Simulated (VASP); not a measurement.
# Ti2O: X-ray absorption with a core hole, part 2 of 3

Wanted: the near-edge structure of Ti2O. The cell has space group P-3m1. The start is a cell from a database of measured crystal structures.

VASP 6.6.1, plane waves and PAW; the level of theory is named at each step.

Still holding for the runs below: This run has no spin polarisation, although Ti can carry a moment. The k-mesh is coarse for a metal.

So far: The starting structure; Supercell without a hole.

## (3) K edge, Wyckoff site Ti d, full hole, excited electron kept

This step: supercell core-hole method, LDA, full hole, excited electron kept, no spin polarisation, DFT+U (Ti d 4 eV); plane waves and PAW (Ti_sv, Ti_sv, O) (VASP 6.6.1).

One core electron of the first atom, a species of its own in POSCAR, is moved to the lowest empty state, so the cell stays neutral. NBANDS covers the range above the edge.

Input file INCAR:

```
SYSTEM = Ti2O
PREC = Accurate
ENCUT = 400
EDIFF = 1E-06
NELM = 100
ISMEAR = 0
SIGMA = 0.05
LREAL = .FALSE.
ALGO = Normal
GGA = CA
NBANDS = 144
LDAU = .TRUE.
LDAUTYPE = 2
LDAUL = 2 2 -1
LDAUU = 4 4 0
LDAUJ = 0 0 0
LDAUPRINT = 1
LASPH = .TRUE.
LMAXMIX = 4
LWAVE = .FALSE.
LCHARG = .FALSE.
KPAR = 4
ICORELEVEL = 2
CLNT = 1
CLN = 1
CLL = 0
CLZ = 1
CH_LSPEC = .TRUE.
CH_NEDOS = 1500
CH_SIGMA = 1
```

Input file POSCAR:

```
Ti2O
1.0
   -2.9194000000      0.0000000000     -4.7130000000
    2.9194000000      0.0000000000     -4.7130000000
    2.9194000000     -5.0565491276      0.0000000000
Ti Ti O
1 7 4
Direct
    0.9727033334      0.3060366666      0.1666666667
    0.4727033334      0.8060366666      0.1666666667
    0.9727033334      0.3060366667      0.6666666667
    0.4727033334      0.8060366667      0.6666666667
    0.0272966667      0.6939633333      0.3333333334
    0.5272966667      0.1939633333      0.3333333334
    0.0272966667      0.6939633333      0.8333333334
    0.5272966667      0.1939633333      0.8333333334
    0.5000000000      0.5000000000      0.5000000000
    0.0000000000      0.0000000000      0.5000000000
    0.5000000000      0.5000000000      0.0000000000
    0.0000000000      0.0000000000      0.0000000000
```

Input file KPOINTS:

```
Automatic mesh
0
Gamma
4 4 3
0 0 0
```

PAW data sets: Ti_sv, Ti_sv and O (PBE family, release 64).

Command:

```bash
> mpirun -np 8 vasp_std
```

Output:

```text
[banner, memory and clock lines left out]
running    8 mpi-ranks, on    1 nodes
 distrk:  each k-point on    2 cores,    4 groups
 distr:  one band on    1 cores,    2 groups

 POSCAR found type information on POSCAR TiTiO
 POSCAR found :  3 types and      12 ions
|                                                                             |
|           W    W    AA    RRRRR   N    N  II  N    N   GGGG   !!!           |
|           W    W   A  A   R    R  NN   N  II  NN   N  G    G  !!!           |
|           W    W  A    A  R    R  N N  N  II  N N  N  G       !!!           |
|           W WW W  AAAAAA  RRRRR   N  N N  II  N  N N  G  GGG   !            |
|           WW  WW  A    A  R   R   N   NN  II  N   NN  G    G                |
|           W    W  A    A  R    R  N    N  II  N    N   GGGG   !!!           |
|                                                                             |
|     For optimal performance we recommend to set                             |
|       NCORE = 2 up to number-of-cores-per-socket                            |
|     NCORE specifies how many cores store one orbital (NPAR=cpu/NCORE).      |
|     This setting can greatly improve the performance of VASP for DFT.       |
|     The default, NCORE=1 might be grossly inefficient on modern             |
|     multi-core architectures or massively parallel machines. Do your        |
|     Unfortunately you need to use the default for GW and RPA                |
|     calculations (for HF NCORE is supported but not extensively tested      |
|     yet).                                                                   |
|                                                                             |

 [... a notice as in an earlier step ...]

 LDA part: xc-table for (Slater(with rela. corr.)+CA(PZ))
 , standard interpolation
 [... a notice as in an earlier step ...]

 POSCAR, INCAR and KPOINTS ok, starting setup
 FFT: planning ... GRIDC
 FFT: planning ... GRID_SOFT
 FFT: planning ... GRID
 WAVECAR not read
 entering main loop
       N       E                     dE             d eps       ncg     rms          rms(c)
DAV:   1     0.140641853485E+04    0.14064E+04   -0.36329E+04  7488   0.926E+02
DAV:   2    -0.469216113012E+02   -0.14533E+04   -0.13194E+04  7488   0.319E+02
DAV:   3    -0.273415000779E+03   -0.22649E+03   -0.21274E+03  8888   0.125E+02
DAV:   4    -0.296601396944E+03   -0.23186E+02   -0.22134E+02 10504   0.339E+01
DAV:   5    -0.297454568891E+03   -0.85317E+00   -0.85206E+00  8376   0.666E+00    0.642E+01
DAV:   6    -0.340086324936E+03   -0.42632E+02   -0.23745E+02  8400   0.837E+01    0.407E+01
DAV:   7    -0.277036499930E+03    0.63050E+02   -0.23098E+01  9664   0.331E+01    0.268E+01
DAV:   8    -0.272793003327E+03    0.42435E+01   -0.52076E+00  8112   0.599E+00    0.248E+01
DAV:   9    -0.273004974949E+03   -0.21197E+00   -0.19307E-01  8448   0.133E+00    0.248E+01
DAV:  10    -0.269166662095E+03    0.38383E+01   -0.11813E-01  9272   0.278E+00    0.234E+01
DAV:  11    -0.256036763512E+03    0.13130E+02   -0.46485E+00  8648   0.172E+01    0.248E+01
DAV:  12    -0.252886902430E+03    0.31499E+01   -0.69837E+00  8336   0.875E+00    0.105E+01
DAV:  13    -0.253001073026E+03   -0.11417E+00   -0.47321E-01  8376   0.379E+00    0.109E+01
DAV:  14    -0.253428010856E+03   -0.42694E+00   -0.58231E-01  9024   0.376E+00    0.129E+01
DAV:  15    -0.252626806038E+03    0.80120E+00   -0.17296E+00  8944   0.399E+00    0.255E+00
DAV:  16    -0.253131164354E+03   -0.50436E+00   -0.87337E-01  8760   0.238E+00    0.890E+00
DAV:  17    -0.252640140337E+03    0.49102E+00   -0.59448E-01  8200   0.219E+00    0.239E+00
DAV:  18    -0.252955560503E+03   -0.31542E+00   -0.10541E+00  9424   0.262E+00    0.571E+00
DAV:  19    -0.252733592510E+03    0.22197E+00   -0.94355E-02  8488   0.993E-01    0.341E+00
DAV:  20    -0.252620003707E+03    0.11359E+00   -0.12939E-01  9776   0.911E-01    0.497E-01
DAV:  21    -0.252621574737E+03   -0.15710E-02   -0.33328E-03  8528   0.238E-01    0.547E-01
DAV:  22    -0.252623628107E+03   -0.20534E-02   -0.68985E-04  8584   0.118E-01    0.677E-01
DAV:  23    -0.252621537764E+03    0.20903E-02   -0.78794E-04  8048   0.873E-02    0.482E-01
DAV:  24    -0.252619551648E+03    0.19861E-02   -0.19375E-03  9360   0.105E-01    0.150E-01
DAV:  25    -0.252619443640E+03    0.10801E-03   -0.17691E-04  8632   0.325E-02    0.779E-02
DAV:  26    -0.252619449432E+03   -0.57912E-05   -0.10840E-04  7920   0.259E-02    0.493E-02
DAV:  27    -0.252619447532E+03    0.18994E-05   -0.95962E-05  8280   0.232E-02    0.332E-02
DAV:  28    -0.252619450987E+03   -0.34554E-05   -0.76691E-06  8096   0.613E-03    0.363E-02
DAV:  29    -0.252619439749E+03    0.11238E-04   -0.11447E-05  7304   0.811E-03    0.155E-02
DAV:  30    -0.252619438862E+03    0.88696E-06   -0.15685E-06  5440   0.320E-03
   1 F= -.25261944E+03 E0= -.25261628E+03  d E =-.632499E-02
 Starting Core_Hole_Spec
 Ending Core_Hole_Spec
```

Elapsed: 2 min, on 8 MPI ranks of AMD EPYC 7R43, shared host; peak memory 1.9 GiB.

Parts of OUTCAR (step 3):

```text
 Found     26 irreducible k-points:

   k-points           NKPTS =     26   k-points in BZ     NKDIM =     26   number of bands    NBANDS=    144

   NELECT =     121.0000    total number of electrons

atom =   1  type =  1  l = 2

 onsite density matrix

spin component  1

  0.3192  0.0000  0.0000 -0.0094  0.0000
  0.0000  0.2308 -0.0027  0.0000 -0.0137
  0.0000 -0.0027  0.4144  0.0000 -0.0026
 -0.0094  0.0000  0.0000  0.2223  0.0000
  0.0000 -0.0137 -0.0026  0.0000  0.3224

spin component  2

 occupancies and eigenvectors

  o =  0.2214  v = -0.0960  0.0000  0.0000 -0.9954  0.0000  0.0000  0.0000  0.0000  0.0000  0.0000      0.0000  0.0000  0.0000  0.0000  0.0000  0.0000  0.0000  0.0000  0.0000  0.0000
  o =  0.2214  v =  0.0000  0.0000  0.0000  0.0000  0.0000 -0.0960  0.0000  0.0000 -0.9954  0.0000      0.0000  0.0000  0.0000  0.0000  0.0000  0.0000  0.0000  0.0000  0.0000  0.0000
  o =  0.2288  v =  0.0000  0.9893  0.0164  0.0000  0.1450  0.0000  0.0000  0.0000  0.0000  0.0000      0.0000  0.0000  0.0000  0.0000  0.0000  0.0000  0.0000  0.0000  0.0000  0.0000
  o =  0.2288  v =  0.0000  0.0000  0.0000  0.0000  0.0000  0.0000  0.9893  0.0164  0.0000  0.1450      0.0000  0.0000  0.0000  0.0000  0.0000  0.0000  0.0000  0.0000  0.0000  0.0000
  o =  0.3201  v =  0.0000  0.0000  0.0000  0.0000  0.0000 -0.9954  0.0000  0.0000  0.0960  0.0000      0.0000  0.0000  0.0000  0.0000  0.0000  0.0000  0.0000  0.0000  0.0000  0.0000
  o =  0.3201  v = -0.9954  0.0000  0.0000  0.0960  0.0000  0.0000  0.0000  0.0000  0.0000  0.0000      0.0000  0.0000  0.0000  0.0000  0.0000  0.0000  0.0000  0.0000  0.0000  0.0000
  o =  0.3244  v =  0.0000 -0.1454  0.0243  0.0000  0.9891  0.0000  0.0000  0.0000  0.0000  0.0000      0.0000  0.0000  0.0000  0.0000  0.0000  0.0000  0.0000  0.0000  0.0000  0.0000
  o =  0.3244  v =  0.0000  0.0000  0.0000  0.0000  0.0000  0.0000 -0.1454  0.0243  0.0000  0.9891      0.0000  0.0000  0.0000  0.0000  0.0000  0.0000  0.0000  0.0000  0.0000  0.0000
  o =  0.4145  v =  0.0000  0.0127 -0.9996  0.0000  0.0264  0.0000  0.0000  0.0000  0.0000  0.0000      0.0000  0.0000  0.0000  0.0000  0.0000  0.0000  0.0000  0.0000  0.0000  0.0000
  o =  0.4145  v =  0.0000  0.0000  0.0000  0.0000  0.0000  0.0000  0.0127 -0.9996  0.0000  0.0264      0.0000  0.0000  0.0000  0.0000  0.0000  0.0000  0.0000  0.0000  0.0000  0.0000

atom =   2  type =  2  l = 2

 onsite density matrix

spin component  1

  0.1892  0.0000  0.0000  0.0120  0.0000
  0.0000  0.1647  0.0033  0.0000  0.0141
  0.0000  0.0033  0.2324  0.0000  0.0034
  0.0120  0.0000  0.0000  0.1534  0.0000
  0.0000  0.0141  0.0034  0.0000  0.1933

spin component  2

 occupancies and eigenvectors

  o =  0.1497  v = -0.2910  0.0000  0.0000  0.9567  0.0000  0.0000  0.0000  0.0000  0.0000  0.0000      0.0000  0.0000  0.0000  0.0000  0.0000  0.0000  0.0000  0.0000  0.0000  0.0000
  o =  0.1497  v =  0.0000  0.0000  0.0000  0.0000  0.0000 -0.2910  0.0000  0.0000  0.9567  0.0000      0.0000  0.0000  0.0000  0.0000  0.0000  0.0000  0.0000  0.0000  0.0000  0.0000
  o =  0.1589  v =  0.0000 -0.9261  0.0243  0.0000  0.3766  0.0000  0.0000  0.0000  0.0000  0.0000      0.0000  0.0000  0.0000  0.0000  0.0000  0.0000  0.0000  0.0000  0.0000  0.0000
  o =  0.1589  v =  0.0000  0.0000  0.0000  0.0000  0.0000  0.0000 -0.9261  0.0243  0.0000  0.3766      0.0000  0.0000  0.0000  0.0000  0.0000  0.0000  0.0000  0.0000  0.0000  0.0000
  o =  0.1929  v =  0.0000  0.0000  0.0000  0.0000  0.0000 -0.9567  0.0000  0.0000 -0.2910  0.0000      0.0000  0.0000  0.0000  0.0000  0.0000  0.0000  0.0000  0.0000  0.0000  0.0000
  o =  0.1929  v = -0.9567  0.0000  0.0000 -0.2910  0.0000  0.0000  0.0000  0.0000  0.0000  0.0000      0.0000  0.0000  0.0000  0.0000  0.0000  0.0000  0.0000  0.0000  0.0000  0.0000
  o =  0.1986  v =  0.0000  0.0000  0.0000  0.0000  0.0000  0.0000 -0.3708  0.1273  0.0000 -0.9199      0.0000  0.0000  0.0000  0.0000  0.0000  0.0000  0.0000  0.0000  0.0000  0.0000
  o =  0.1986  v =  0.0000 -0.3708  0.1273  0.0000 -0.9199  0.0000  0.0000  0.0000  0.0000  0.0000      0.0000  0.0000  0.0000  0.0000  0.0000  0.0000  0.0000  0.0000  0.0000  0.0000
  o =  0.2330  v =  0.0000 -0.0703 -0.9916  0.0000 -0.1089  0.0000  0.0000  0.0000  0.0000  0.0000      0.0000  0.0000  0.0000  0.0000  0.0000  0.0000  0.0000  0.0000  0.0000  0.0000
  o =  0.2330  v =  0.0000  0.0000  0.0000  0.0000  0.0000  0.0000 -0.0703 -0.9916  0.0000 -0.1089      0.0000  0.0000  0.0000  0.0000  0.0000  0.0000  0.0000  0.0000  0.0000  0.0000

atom =   3  type =  2  l = 2

 onsite density matrix

spin component  1

  0.1923  0.0006 -0.0024  0.0136  0.0018
  0.0006  0.1584  0.0005  0.0050  0.0105
 -0.0024  0.0005  0.2294 -0.0021 -0.0047
  0.0136  0.0050 -0.0021  0.1605  0.0012
  0.0018  0.0105 -0.0047  0.0012  0.1930

spin component  2

 occupancies and eigenvectors

  o =  0.1511  v =  0.2180  0.6883 -0.0261 -0.6713 -0.1653  0.0000  0.0000  0.0000  0.0000  0.0000      0.0000  0.0000  0.0000  0.0000  0.0000  0.0000  0.0000  0.0000  0.0000  0.0000
  o =  0.1511  v =  0.0000  0.0000  0.0000  0.0000  0.0000  0.2180  0.6883 -0.0261 -0.6713 -0.1653      0.0000  0.0000  0.0000  0.0000  0.0000  0.0000  0.0000  0.0000  0.0000  0.0000
[...]
atom =   8  type =  2  l = 2

 onsite density matrix

spin component  1

  0.1960  0.0000  0.0000  0.0119  0.0000
  0.0000  0.1616 -0.0010  0.0000  0.0137
  0.0000 -0.0010  0.2270  0.0000  0.0024
  0.0119  0.0000  0.0000  0.1609  0.0000
  0.0000  0.0137  0.0024  0.0000  0.1917

spin component  2

 occupancies and eigenvectors

  o =  0.1563  v =  0.0000  0.9322  0.0257  0.0000 -0.3611  0.0000  0.0000  0.0000  0.0000  0.0000      0.0000  0.0000  0.0000  0.0000  0.0000  0.0000  0.0000  0.0000  0.0000  0.0000
  o =  0.1563  v =  0.0000  0.0000  0.0000  0.0000  0.0000  0.0000  0.9322  0.0257  0.0000 -0.3611      0.0000  0.0000  0.0000  0.0000  0.0000  0.0000  0.0000  0.0000  0.0000  0.0000
  o =  0.1572  v =  0.0000  0.0000  0.0000  0.0000  0.0000 -0.2944  0.0000  0.0000  0.9557  0.0000      0.0000  0.0000  0.0000  0.0000  0.0000  0.0000  0.0000  0.0000  0.0000  0.0000
  o =  0.1572  v = -0.2944  0.0000  0.0000  0.9557  0.0000  0.0000  0.0000  0.0000  0.0000  0.0000      0.0000  0.0000  0.0000  0.0000  0.0000  0.0000  0.0000  0.0000  0.0000  0.0000
  o =  0.1969  v =  0.0000  0.0000  0.0000  0.0000  0.0000  0.0000  0.3620 -0.0619  0.0000  0.9301      0.0000  0.0000  0.0000  0.0000  0.0000  0.0000  0.0000  0.0000  0.0000  0.0000
  o =  0.1969  v =  0.0000  0.3620 -0.0619  0.0000  0.9301  0.0000  0.0000  0.0000  0.0000  0.0000      0.0000  0.0000  0.0000  0.0000  0.0000  0.0000  0.0000  0.0000  0.0000  0.0000
  o =  0.1996  v = -0.9557  0.0000  0.0000 -0.2944  0.0000  0.0000  0.0000  0.0000  0.0000  0.0000      0.0000  0.0000  0.0000  0.0000  0.0000  0.0000  0.0000  0.0000  0.0000  0.0000
  o =  0.1996  v =  0.0000  0.0000  0.0000  0.0000  0.0000 -0.9557  0.0000  0.0000 -0.2944  0.0000      0.0000  0.0000  0.0000  0.0000  0.0000  0.0000  0.0000  0.0000  0.0000  0.0000
  o =  0.2272  v =  0.0000  0.0016 -0.9978  0.0000 -0.0670  0.0000  0.0000  0.0000  0.0000  0.0000      0.0000  0.0000  0.0000  0.0000  0.0000  0.0000  0.0000  0.0000  0.0000  0.0000
  o =  0.2272  v =  0.0000  0.0000  0.0000  0.0000  0.0000  0.0000  0.0016 -0.9978  0.0000 -0.0670      0.0000  0.0000  0.0000  0.0000  0.0000  0.0000  0.0000  0.0000  0.0000  0.0000

 the core state eigenenergies are
   1-  1s  -5143.3840  2s   -584.2976  2p   -502.7649
   2-  1s  -4853.6919  2s   -522.2799  2p   -429.5695
   3-  1s  -4853.6900  2s   -522.2766  2p   -429.5663
   4-  1s  -4853.6900  2s   -522.2766  2p   -429.5663
   5-  1s  -4853.7158  2s   -522.3083  2p   -429.5974
   6-  1s  -4853.7158  2s   -522.3083  2p   -429.5974
   7-  1s  -4853.7268  2s   -522.3188  2p   -429.6080
   8-  1s  -4853.5844  2s   -522.1767  2p   -429.4656
   9-  1s   -498.2792
  10-  1s   -498.2634
  11-  1s   -498.2530
  12-  1s   -498.2530

 E-fermi :  10.7001

 k-point     1 :       0.0000    0.0000    0.0000
  band No.  band energies     occupation
    ...
     58       9.7870      2.00000
     59       9.8960      2.00000
     60      10.0149      2.00000
     61      10.0296      2.00000
     62      10.7024      0.94973
     63      10.8755      0.00000
     64      10.8903      0.00000
     65      11.1963      0.00000
     66      11.3460      0.00000
     67      11.4132      0.00000
    ...

 k-point     2 :       0.2500    0.0000    0.0000
  band No.  band energies     occupation
    ...
     56       9.2613      2.00000
     57       9.4648      2.00000
     58       9.5244      2.00000
     59       9.8281      2.00000
     60      10.1313      2.00000
     61      10.7328      0.35536
     62      10.8207      0.00065
     63      10.9693      0.00000
     64      11.0457      0.00000
     65      11.1421      0.00000
    ...

 k-point     3 :       0.5000    0.0000    0.0000
  band No.  band energies     occupation
    ...
     58       9.3980      2.00000
     59      10.1077      2.00000
     60      10.3633      2.00000
     61      10.4984      2.00000
     62      10.6588      1.75718
     63      10.9929      0.00000
     64      11.0801      0.00000
     65      11.3453      0.00000
     66      11.5495      0.00000
     67      11.6490      0.00000
    ...

 k-point     4 :       0.0000    0.2500    0.0000
  band No.  band energies     occupation
    ...
     57       9.4981      2.00000
     58       9.5777      2.00000
     59       9.6064      2.00000
     60      10.4462      2.00000
     61      10.5984      1.99600
     62      10.9090      0.00000
     63      11.0264      0.00000
     64      11.1006      0.00000
     65      11.4819      0.00000
     66      11.6127      0.00000
    ...

  Total       -1.4217413     -1.2234430      5.4978487      0.0000000      0.0140006      0.0000000
  in kB      -16.3702713    -14.0870173     63.3035549      0.0000000      0.1612068      0.0000000
  external PRESSURE =      10.9487554 kB  Pullay stress =       0.0000000 kB

 POSITION                                       TOTAL-FORCE (eV/Angst)
 -----------------------------------------------------------------------------------
     -1.45970     -0.84276     -6.02670         0.000000      0.109136      1.136137
      1.45970     -0.84276     -6.02670         0.000000      0.298094      1.666484
      0.00000     -3.37103     -6.02670        -0.233916     -0.112217      1.664731
      2.91940     -3.37103     -6.02670         0.233916     -0.112217      1.664731
      2.91940     -1.68552     -3.39930        -0.035146      0.115029     -1.425848
     -0.00000     -1.68552     -3.39930         0.035146      0.115029     -1.425848
      4.37910     -4.21379     -3.39930         0.000000     -0.273451     -1.289255
      1.45970     -4.21379     -3.39930        -0.000000     -0.150614     -1.798485
      1.45970     -2.52827     -4.71300         0.000000      0.008818      0.032675
      1.45970     -2.52827      0.00000         0.000000      0.037178     -0.036501
      0.00000      0.00000     -4.71300        -0.018056     -0.017392     -0.094411
      0.00000      0.00000      0.00000         0.018056     -0.017392     -0.094411
 -----------------------------------------------------------------------------------
    total drift:                               -0.000010      0.000008      0.000441

  FREE ENERGIE OF THE ION-ELECTRON SYSTEM (eV)
  ---------------------------------------------------
  free  energy   TOTEN  =      -252.6194388624 eV

  energy  without entropy=     -252.6131138741  energy(sigma->0) =     -252.61627637

[... 8 parts as in an earlier step ...]

[... 2 further parts left out ...]
```

Numbers from this step:

```yaml
free_energy_toten: -252.6194 eV
energy_at_zero_smearing: -252.6163 eV
fermi_energy: 10.70 eV
pressure: 1.095 GPa
```

Smoothed further by a Gaussian, to a width of roughly 2 to 2.4 eV in all; heights scale with one over the cell volume; the energy axis is the program's own, and the fall at its high end is where NBANDS ends. The imaginary dielectric function times 10^5 by photon energy; read off at these points:

| photon energy (eV) | xx | yy | zz |
| --- | --- | --- | --- |
| 4874.0 | 1.2e-4 | 1.4e-4 | 1.3e-4 |
| 4876.0 | 0.00531 | 0.00527 | 0.00587 |
| 4878.0 | 0.0245 | 0.0247 | 0.0276 |
| 4880.0 | 0.0440 | 0.0435 | 0.0336 |
| 4882.0 | 0.0707 | 0.0710 | 0.0489 |
| 4884.0 | 0.0729 | 0.0744 | 0.0564 |
| 4886.0 | 0.0794 | 0.0767 | 0.0773 |
| 4888.0 | 0.147 | 0.148 | 0.160 |
| 4889.3 | 0.172 | 0.170 | 0.199 |
| 4889.7 | 0.171 | 0.170 | 0.198 |
| 4890.0 | 0.168 | 0.168 | 0.194 |
| 4892.0 | 0.143 | 0.143 | 0.182 |
| 4894.0 | 0.141 | 0.141 | 0.102 |
| 4896.0 | 0.106 | 0.108 | 0.111 |
| 4898.0 | 0.0917 | 0.0908 | 0.0788 |
| 4900.0 | 0.0755 | 0.0756 | 0.0872 |
| 4902.0 | 0.0549 | 0.0539 | 0.0834 |
| 4904.0 | 0.0157 | 0.0161 | 0.0221 |
| 4906.0 | 3.6e-4 | 3.2e-4 | 6.5e-4 |
| 4908.0 | 0 | 0 | 1.0e-6 |

The smoothed xx curve reaches a tenth of its top at about 4877 eV.

(Part 2 of 3 ends here.)

[Lines on the potential files, build, host, timing and source positions are cut from VASP's logs without a mark.]

[Logs are printed without paths, hosts, clocks, repeated set-up lines and the standing remarks that a program may print on its own settings, such as how far it seeks lower states.]

[Hosts, paths, dates, database ids (printed as entryN), source tags and the programs' standing remarks are cut or masked in the printed files.]
